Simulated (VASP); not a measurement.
# CdAg (Cmmm) in VASP: further runs, part 2 of 2

VASP 6.6.1. The steps go on from the part before.

## Step 4: Single point, PBEsol (strain -0.030 along x and y, +0.015 along z, atoms carried along)

Input file INCAR:

```
SYSTEM = CdAg
PREC     = Accurate       ! precision mode
ENCUT    = 520            ! plane-wave cutoff, eV
EDIFF    = 1E-6           ! SCF threshold, eV
ISMEAR   = 0              ! smearing method
SIGMA    = 0.15           ! smearing width, eV
LREAL    = .False.        ! projectors in reciprocal space
LASPH    = .True.         ! aspherical terms in the spheres
NELM     = 100            ! most SCF steps
ALGO     = Normal         ! electronic algorithm
ISIF     = 2              ! what is computed and relaxed
LWAVE    = .False.        ! write WAVECAR
LCHARG   = .True.         ! write CHGCAR
GGA      = PS             ! functional
LELF     = .True.         ! ELF
LVHAR    = .True.       
NBANDS   = 18             ! bands
```

Input file KPOINTS:

```
Automatic mesh
0
Gamma
  18 18 10
  0 0 0
```

Input file POSCAR:

```
CdAg
1.0
    1.6302029520     -2.3273005039      0.0000000000
    1.6302029520      2.3273005039      0.0000000000
    0.0000000000      0.0000000000      4.7637525439
Cd Ag
1 1
Direct
    0.5000000000      0.5000000000      0.5000000000
    0.0000000000      0.0000000000      0.0000000000
```

Potentials or basis: VASP PAW PBE potentials, release 64 (Cd, Ag).

The run is started by

```
cat potpaw_PBE.64/Cd/POTCAR potpaw_PBE.64/Ag/POTCAR > POTCAR
mpirun -np 1 vasp_std > vasp.out
```

OUTCAR:

```text
SYSTEM = CdAg
   PREC = Accurate
   ENCUT = 520
   EDIFF = 1E-6
   ISMEAR = 0
   LREAL = .False.
   LASPH = .True.
   NELM = 100
   ISIF = 2
   GGA = PS

 ion  position               nearest neighbor table
   1  0.500  0.500  0.500-   2 2.89   2 2.89   2 2.89   2 2.89   2 3.33   2 3.33   2 3.33   2 3.33

   2  0.000  0.000  0.000-   1 2.89   1 2.89   1 2.89   1 2.89   1 3.33   1 3.33   1 3.33   1 3.33

  LATTYP: Found a base centered orthorhombic cell.
 ALAT       =     3.2604059040
 B/A-ratio  =     1.4276139674
 C/A-ratio  =     1.4610918653
[... 697 lines left out ...]

  FORCE on cell =-STRESS in cart. coord.  units (eV):
  Direction    XX          YY          ZZ          XY          YZ          ZX
  --------------------------------------------------------------------------------------
  -------------------------------------------------------------------------------------
  Total        0.3950986      0.8001995     -0.4303306      0.0000000      0.0000000      0.0000000
  in kB       17.5122819     35.4679033    -19.0738986      0.0000000      0.0000000      0.0000000
  external PRESSURE =      11.3020956 kB  Pullay stress =       0.0000000 kB

 VOLUME and BASIS-vectors are now :
 -----------------------------------------------------------------------------
  energy-cutoff  :      520.00
  volume of cell :       36.15
      direct lattice vectors                 reciprocal lattice vectors
     1.630202952 -2.327300504  0.000000000     0.306710278 -0.214841186  0.000000000
     1.630202952  2.327300504  0.000000000     0.306710278  0.214841186  0.000000000
     0.000000000  0.000000000  4.763752544     0.000000000  0.000000000  0.209918544

 POSITION                                       TOTAL-FORCE (eV/Angst)
 -----------------------------------------------------------------------------------
      1.63020      0.00000      2.38188         0.000000      0.000000      0.000000
      0.00000      0.00000      0.00000         0.000000     -0.000000      0.000000
 -----------------------------------------------------------------------------------
    total drift:                                0.000000      0.000000     -0.000000

  FREE ENERGIE OF THE ION-ELECTRON SYSTEM (eV)
  ---------------------------------------------------
  free  energy   TOTEN  =        -4.5636492313 eV

  energy  without entropy=       -4.5589283901  energy(sigma->0) =       -4.56128881
```

stdout:

```text
POSCAR found type information on POSCAR CdAg
 POSCAR found :  2 types and       2 ions
 scaLAPACK will be used
 -----------------------------------------------------------------------------
|                                                                             |
|                                                                             |
|     You enforced a specific xc type in the INCAR file but a different       |
|     I HOPE YOU KNOW WHAT YOU ARE DOING!                                     |
|                                                                             |
 -----------------------------------------------------------------------------

 LDA part: xc-table for (Slater+PW92), standard interpolation
 POSCAR, INCAR and KPOINTS ok, starting setup
 FFT: planning ... GRIDC
 FFT: planning ... GRID_SOFT
 FFT: planning ... GRID
 WAVECAR not read
 entering main loop
```

Wall time 1.7 min (1 thread of Intel Xeon Platinum 8559C (Emerald Rapids), shared host); peak memory 0.46 GiB.

Results:

```yaml
Free_energy: -4.5636 eV
Pressure: 1.1 GPa
Band_gap_on_the_k_mesh: none (metal or under the smearing width)
```

Caveat: the PAW data sets were made with another functional, which shifts forces and pressure a little.

## Step 5: Single point, PBEsol (strain +0.030 along x and y, -0.030 along z, atoms carried along)

Input file INCAR:

```
SYSTEM = CdAg
  PREC = Accurate
  ENCUT = 520
  EDIFF = 1E-6
  ISMEAR = 0
  SIGMA = 0.15
  LREAL = .FALSE.
  LASPH = .TRUE.
  NELM = 100
  ALGO = Normal
  ISIF = 2
  LWAVE = .FALSE.
  LCHARG = .TRUE.
  GGA = PS
  LELF = .TRUE.
  LVHAR = .TRUE.
  NBANDS = 18
```

Input file KPOINTS:

```
Automatic mesh
0
G
  18 18 10
  0 0 0
```

Input file POSCAR:

```
CdAg
1.0
    1.7310402480     -2.4712572361      0.0000000000
    1.7310402480      2.4712572361      0.0000000000
    0.0000000000      0.0000000000      4.5525516922
Cd Ag
1 1
Direct
    0.5000000000      0.5000000000      0.5000000000
    0.0000000000      0.0000000000      0.0000000000
```

The run is started by

```
cat potpaw_PBE.64/Cd/POTCAR potpaw_PBE.64/Ag/POTCAR > POTCAR
mpirun -np 1 vasp_std > vasp.out
```

Wall time 1.8 min (1 thread of Intel Xeon Platinum 8559C (Emerald Rapids), shared host); peak memory 0.49 GiB.

The run converged. Its results:

```
Free energy            : -4.5240 eV
Pressure               : -4.6 GPa
Band gap on the k mesh : none (metal or under the smearing width)
```

Stress tensor (GPa, compression positive):
```
-3.86  0.00  0.00
 0.00 -7.34  0.00
 0.00  0.00 -2.61
```

Levels at points of the mesh, in eV from the Fermi level:
```csv
k point,band 9,band 10,band 11,band 12,band 13,band 14,band 15,band 16
"(0.00, 0.00, 0.00)",-4.09,-3.99,-3.99,-0.71,2.48,10.46,10.77,15.42
"(0.50, 0.00, 0.00)",-4.18,-3.80,-2.67,-1.29,5.71,6.25,6.31,6.47
"(0.50, 0.50, 0.00)",-4.26,-3.35,-1.66,0.77,4.29,5.05,5.57,8.78
"(0.00, 0.00, 0.50)",-4.72,-4.36,-4.14,-4.01,10.73,11.17,12.82,13.29
"(0.50, 0.00, 0.50)",-4.11,-3.61,-1.76,-0.92,0.76,1.94,10.20,11.37
"(0.50, 0.50, 0.50)",-4.31,-3.35,0.79,1.18,1.88,2.62,6.87,7.97
```

Caveat: the PAW data sets were made with another functional, which shifts forces and pressure a little.

## Step 6: Overview

```tsv
cell	gap on the mesh (eV)	pressure (GPa)
strain -0.030 along x and y, +0.000 along z, atoms carried along	none	2.6
strain +0.000 along x and y, +0.030 along z, atoms carried along	none	-5.1
strain -0.030 along x and y, +0.015 along z, atoms carried along	none	1.1
strain +0.030 along x and y, -0.030 along z, atoms carried along	none	-4.6
```

Alike in all rows: task single point; level PBEsol; potentials or basis VASP PAW PBE potentials, release 64 (Cd, Ag); no spin polarisation; k mesh 18 × 18 × 10; cutoff (eV) 520; smearing gaussian 0.15 eV.

Caveats: the PAW data sets were made with another functional, which shifts forces and pressure a little.

Total energies depend on the potentials used, so only differences within one code and one set of settings carry meaning.
